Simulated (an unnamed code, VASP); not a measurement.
# Sn2SO in two plane-wave programs, part 2 of 2

Aim: how closely do two programs agree when they are given the same cell, functional and k mesh? Of the first pair: The structure shown is the start of the unnamed-code relaxation below; VASP solves that cell, so the two are compared at the walk's first step.

VASP 6.6.1 and the unnamed code.

So far: Set-up; the unnamed code: relaxation, PBE; VASP: single point, PBE, start cell, pair 1.

### 3. VASP: single point, PBE, start cell, pair 1 (continued)

Level of this step: PBE; plane waves and PAW (Sn_d, S, O) (VASP).

Numbers of over 12 decimals in the logs are rounded to 6 here.

Parts of OUTCAR (step 3):

```text
ion  position               nearest neighbor table
   1  0.000  0.000  0.364-   4 2.34   3 2.34   3 2.34
   2  0.500  0.500  0.267-   3 2.34   4 2.34   4 2.34
   3  0.276  0.500  0.338-   2 2.34   1 2.34   1 2.34
   4  0.776  0.000  0.293-   1 2.34   2 2.34   2 2.34

  LATTYP: Found a simple orthorhombic cell.
 ALAT       =     3.6422260000
 B/A-ratio  =     1.2584095550
 C/A-ratio  =     8.1033167629

 Subroutine GETGRP returns: Found  2 space group operations
 (whereof  2 operations were pure point group operations)

The static configuration has the point symmetry C_1h.

 Found     12 irreducible k-points:

   k-points           NKPTS =     12   k-points in BZ     NKDIM =     12   number of bands    NBANDS=     26

   dimension x,y,z NGX =    36 NGY =   28 NGZ =  224
   dimension x,y,z NGXF=    72 NGYF=   56 NGZF=  448

   ENCUT  =  520.0 eV  38.22 Ry    6.18 a.u.   8.52  6.77 54.88*2*pi/ulx,y,z

   NELECT =      40.0000    total number of electrons

 k-points in reciprocal lattice and weights: Automatic mesh
   0.00000000  0.00000000  0.00000000       0.033
   0.20000000  0.00000000  0.00000000       0.067
   0.40000000  0.00000000  0.00000000       0.067
   0.00000000  0.16666667  0.00000000       0.067
   0.20000000  0.16666667  0.00000000       0.133
   0.40000000  0.16666667  0.00000000       0.133
   0.00000000  0.33333333  0.00000000       0.067
   0.20000000  0.33333333  0.00000000       0.133
   0.40000000  0.33333333  0.00000000       0.133
   0.00000000  0.50000000  0.00000000       0.033
   0.20000000  0.50000000  0.00000000       0.067
   0.40000000  0.50000000  0.00000000       0.067

 dipolmoment           0.000000      0.000000     -0.001161 electrons x Angstroem

 average (electrostatic) potential at core
       1-109.4788       2-109.4601       3 -94.6224       4 -77.3081

 E-fermi :  -2.3401

 k-point     1 :       0.0000    0.0000    0.0000
  band No.  band energies     occupation
    ...
     16      -6.4006      2.00000
     17      -6.0005      2.00000
     18      -4.8753      2.00000
     19      -4.0919      2.00000
     20      -3.2825      2.00000
     21      -1.0193      0.00000
     22      -0.1479      0.00000
     23       0.5322      0.00000
     24       1.1108      0.00000
     25       1.7535      0.00000
    ...

 k-point     2 :       0.2000    0.0000    0.0000
  band No.  band energies     occupation
    ...
     16      -6.2873      2.00000
     17      -5.5449      2.00000
     18      -4.9780      2.00000
     19      -3.9801      2.00000
     20      -3.5076      2.00000
     21      -0.8375      0.00000
     22      -0.4054      0.00000
     23       0.4073      0.00000
     24       1.0709      0.00000
     25       1.9948      0.00000
    ...

 k-point     3 :       0.4000    0.0000    0.0000
  band No.  band energies     occupation
    ...
     16      -6.0400      2.00000
     17      -5.2116      2.00000
     18      -4.9407      2.00000
     19      -4.2886      2.00000
     20      -3.8257      2.00000
     21      -0.9485      0.00000
     22      -0.4789      0.00000
     23       0.6113      0.00000
     24       1.4297      0.00000
     25       2.0388      0.00000
    ...

  Total        3.0822856      3.3906326      3.6880234      0.0000000      0.0000000     -6.6649213
  in kB       10.0230054     11.0256911     11.9927493      0.0000000      0.0000000    -21.6730541
  external PRESSURE =      11.0138153 kB  Pullay stress =       0.0000000 kB

  energy-cutoff  :      520.00
  volume of cell :      492.70
      direct lattice vectors                 reciprocal lattice vectors
     4.583412000  0.000000000  0.000000000     0.218178073  0.000000000  0.000000000
     0.000000000  3.642226000  0.000000000     0.000000000  0.274557372  0.000000000
     0.000000000  0.000000000 29.514111000     0.000000000  0.000000000  0.033882098

 POSITION                                       TOTAL-FORCE (eV/Angst)
 -----------------------------------------------------------------------------------
      0.00000      0.00000     10.74440        -3.471613      0.000000      0.632881
      2.29171      1.82111      7.88735         2.364430      0.000000     -1.608134
      1.26634      1.82111      9.98576         1.801558      0.000000      0.888879
      3.55804      0.00000      8.64599        -0.694374      0.000000      0.086374
 -----------------------------------------------------------------------------------
    total drift:                                0.000180      0.000000      0.000103

  FREE ENERGIE OF THE ION-ELECTRON SYSTEM (eV)
  ---------------------------------------------------
  free  energy   TOTEN  =       -18.4768051459 eV

  energy  without entropy=      -18.4768051444  energy(sigma->0) =      -18.47680515

 vacuum level on the upper side and lower side of the slab         1.838         1.851

 total charge
# of ion       s       p       d       tot
------------------------------------------
    1        1.296   0.951  10.050  12.297
    2        1.315   0.791  10.025  12.131
    3        1.345   2.512   0.000   3.857
    4        1.575   3.309   0.000   4.883
--------------------------------------------------
tot          5.529   7.564  20.075  33.168

[... 3 further parts left out ...]
```

### 4. Side by side

Known differences besides the potentials themselves: the unnamed code cuts the interaction across the vacuum, VASP repeats the sheet with a dipole correction (LDIPOL); the cutoff is 420 eV in the unnamed code and 520 eV in VASP. Total energies have different zeros and are not compared.

Forces (eV/Å; atoms numbered as in POSCAR):

| atom | unnamed code x, y, z | VASP x, y, z |
| --- | --- | --- |
| Sn1 | -3.478, 0.000, 0.614 | -3.472, 0.000, 0.633 |
| Sn2 | 2.392, 0.000, -1.590 | 2.364, 0.000, -1.608 |
| S3 | 1.797, 0.000, 0.901 | 1.802, 0.000, 0.889 |
| O4 | -0.711, 0.000, 0.075 | -0.694, 0.000, 0.086 |

The forces differ by 13 meV/Å r.m.s., which is 0.9 % of the r.m.s. force of 1.448 eV/Å (both taken over all components). Where the cell holds vacuum, a pressure given here is an average over it and none of the material.

### 5. The unnamed code: relaxation, PBE

This run makes the geometry at which the two programs are then compared.

The structure compared here is the end of the unnamed-code relaxation.

This is the run of step 2 again, met here at its other cell.

### 6. VASP: single point, PBE, relaxed cell, pair 2

The same cell, functional, mesh and smearing now go to VASP, with its own data sets.

INCAR reads:

```
SYSTEM = Sn2SO
PREC = Accurate
ENCUT = 520
EDIFF = 1E-06
NELM = 120
ISMEAR = -1
SIGMA = 0.05
LREAL = .FALSE.
ALGO = Normal
GGA = PE
NBANDS = 26
LORBIT = 11
LWAVE = .FALSE.
LCHARG = .FALSE.
ISIF = 2
LDIPOL = .TRUE.
IDIPOL = 3
DIPOL = 0.5 0.5 0.316
LVHAR = .TRUE.
LASPH = .TRUE.
GGA_COMPAT = .FALSE.
EFERMI = MIDGAP
NELMDL = -8
```

POSCAR reads:

```
Sn2SO
1.0
    4.7615543657      0.0000000000      0.0000000000
    0.0000000000      3.6404671257      0.0000000000
    0.0000000000      0.0000000000     29.5141107769
Sn S O
2 1 1
Direct
    0.9211839741      0.0000000000      0.3598323618
    0.5566198562      0.5000000000      0.2670327236
    0.3014928419      0.5000000000      0.3450077251
    0.7732773278      0.0000000000      0.2906928627
```

KPOINTS reads:

```
Automatic mesh
0
Gamma
5 6 1
0 0 0
```

The projector-augmented-wave data sets are Sn_d, S and O (PBE family, release 64).

Started as:

```bash
> mpirun -np 1 vasp_std
```

Output:

```text
[... set-up lines as in an earlier step ...]
 entering main loop
       N       E                     dE             d eps       ncg     rms          rms(c)
DAV:   1     0.299529400760E+03    0.29953E+03   -0.17345E+04   800   0.120E+03
DAV:   2     0.298320329057E+02   -0.26970E+03   -0.26493E+03   742   0.272E+02
DAV:   3    -0.209198404601E+02   -0.50752E+02   -0.50501E+02   948   0.126E+02
DAV:   4    -0.224109865325E+02   -0.14911E+01   -0.14863E+01   720   0.247E+01
[...]
DAV:  26    -0.196942321676E+02   -0.27476E-05   -0.49808E-08   570   0.119E-03    0.215E-04
DAV:  27    -0.196942335850E+02   -0.14174E-05   -0.31460E-08   546   0.797E-04    0.138E-04
DAV:  28    -0.196942340365E+02   -0.45143E-06   -0.61043E-09   522   0.415E-04
   1 F= -.19694234E+02 E0= -.19694234E+02  d E =-.578406E-08
```

Parts of OUTCAR (step 6):

```text
  Total        0.0239409      0.0127859      0.0645095      0.0000000      0.0000000      0.0479458
  in kB        0.0749747      0.0400413      0.2020221      0.0000000      0.0000000      0.1501502
  external PRESSURE =       0.1056794 kB  Pullay stress =       0.0000000 kB

 POSITION                                       TOTAL-FORCE (eV/Angst)
 -----------------------------------------------------------------------------------
      4.38627      0.00000     10.62013         0.011143      0.000000      0.039115
      2.65038      1.82023      7.88123        -0.029063      0.000000     -0.039353
      1.43557      1.82023     10.18260         0.003174      0.000000      0.004877
      3.68200      0.00000      8.57954         0.014746      0.000000     -0.004639
 -----------------------------------------------------------------------------------
    total drift:                               -0.001017      0.000000      0.000508

  FREE ENERGIE OF THE ION-ELECTRON SYSTEM (eV)
  ---------------------------------------------------
  free  energy   TOTEN  =       -19.6942340365 eV

  energy  without entropy=      -19.6942340307  energy(sigma->0) =      -19.69423403

[... 1 part as in an earlier step ...]

[... 2 further parts left out ...]
[key lines of the parts left out:]
E-fermi :  -2.4778
```

### 7. Comparison

Compared:

| quantity | unnamed code | VASP | difference |
| --- | --- | --- | --- |
| gap on the k mesh (eV) | 1.810 | 1.801 | +0.009 |

The largest component of a force difference here is 40 meV/Å. A gap on the mesh is an upper bound, since the band edges may lie between its points. Where the cell holds vacuum, a pressure given here is an average over it and none of the material.

### 8. Summary of results

```yaml
r_m_s_force_difference_single_point_pbe_start_cell_pair_1: 0.91 % of the r.m.s. force
r_m_s_force_difference_single_point_pbe_relaxed_cell_pair_2: 20 meV/Å
```

In words: The r.m.s. force difference is 20 meV/Å (single point, PBE, relaxed cell, pair 2), beyond the 12 meV/Å picked in this series as the mark of a large difference. What causes the difference of the single point, PBE, relaxed cell, pair 2 pair stays open here. Such differences can come from data sets, numerical settings and the points named under the comparisons, not from the functional's error against experiment.

[Lines on the potential files, build, host, timing and source positions are cut from VASP's logs without a mark.]

[Logs are printed without paths, hosts, clocks, repeated set-up lines and the standing remarks that a program may print on its own settings, such as how far it seeks lower states.]

[Hosts, paths, dates, database ids (printed as entryN), source tags and the programs' standing remarks are cut or masked in the printed files.]

[VASP runs that did not converge can be left out without a line of their own.]
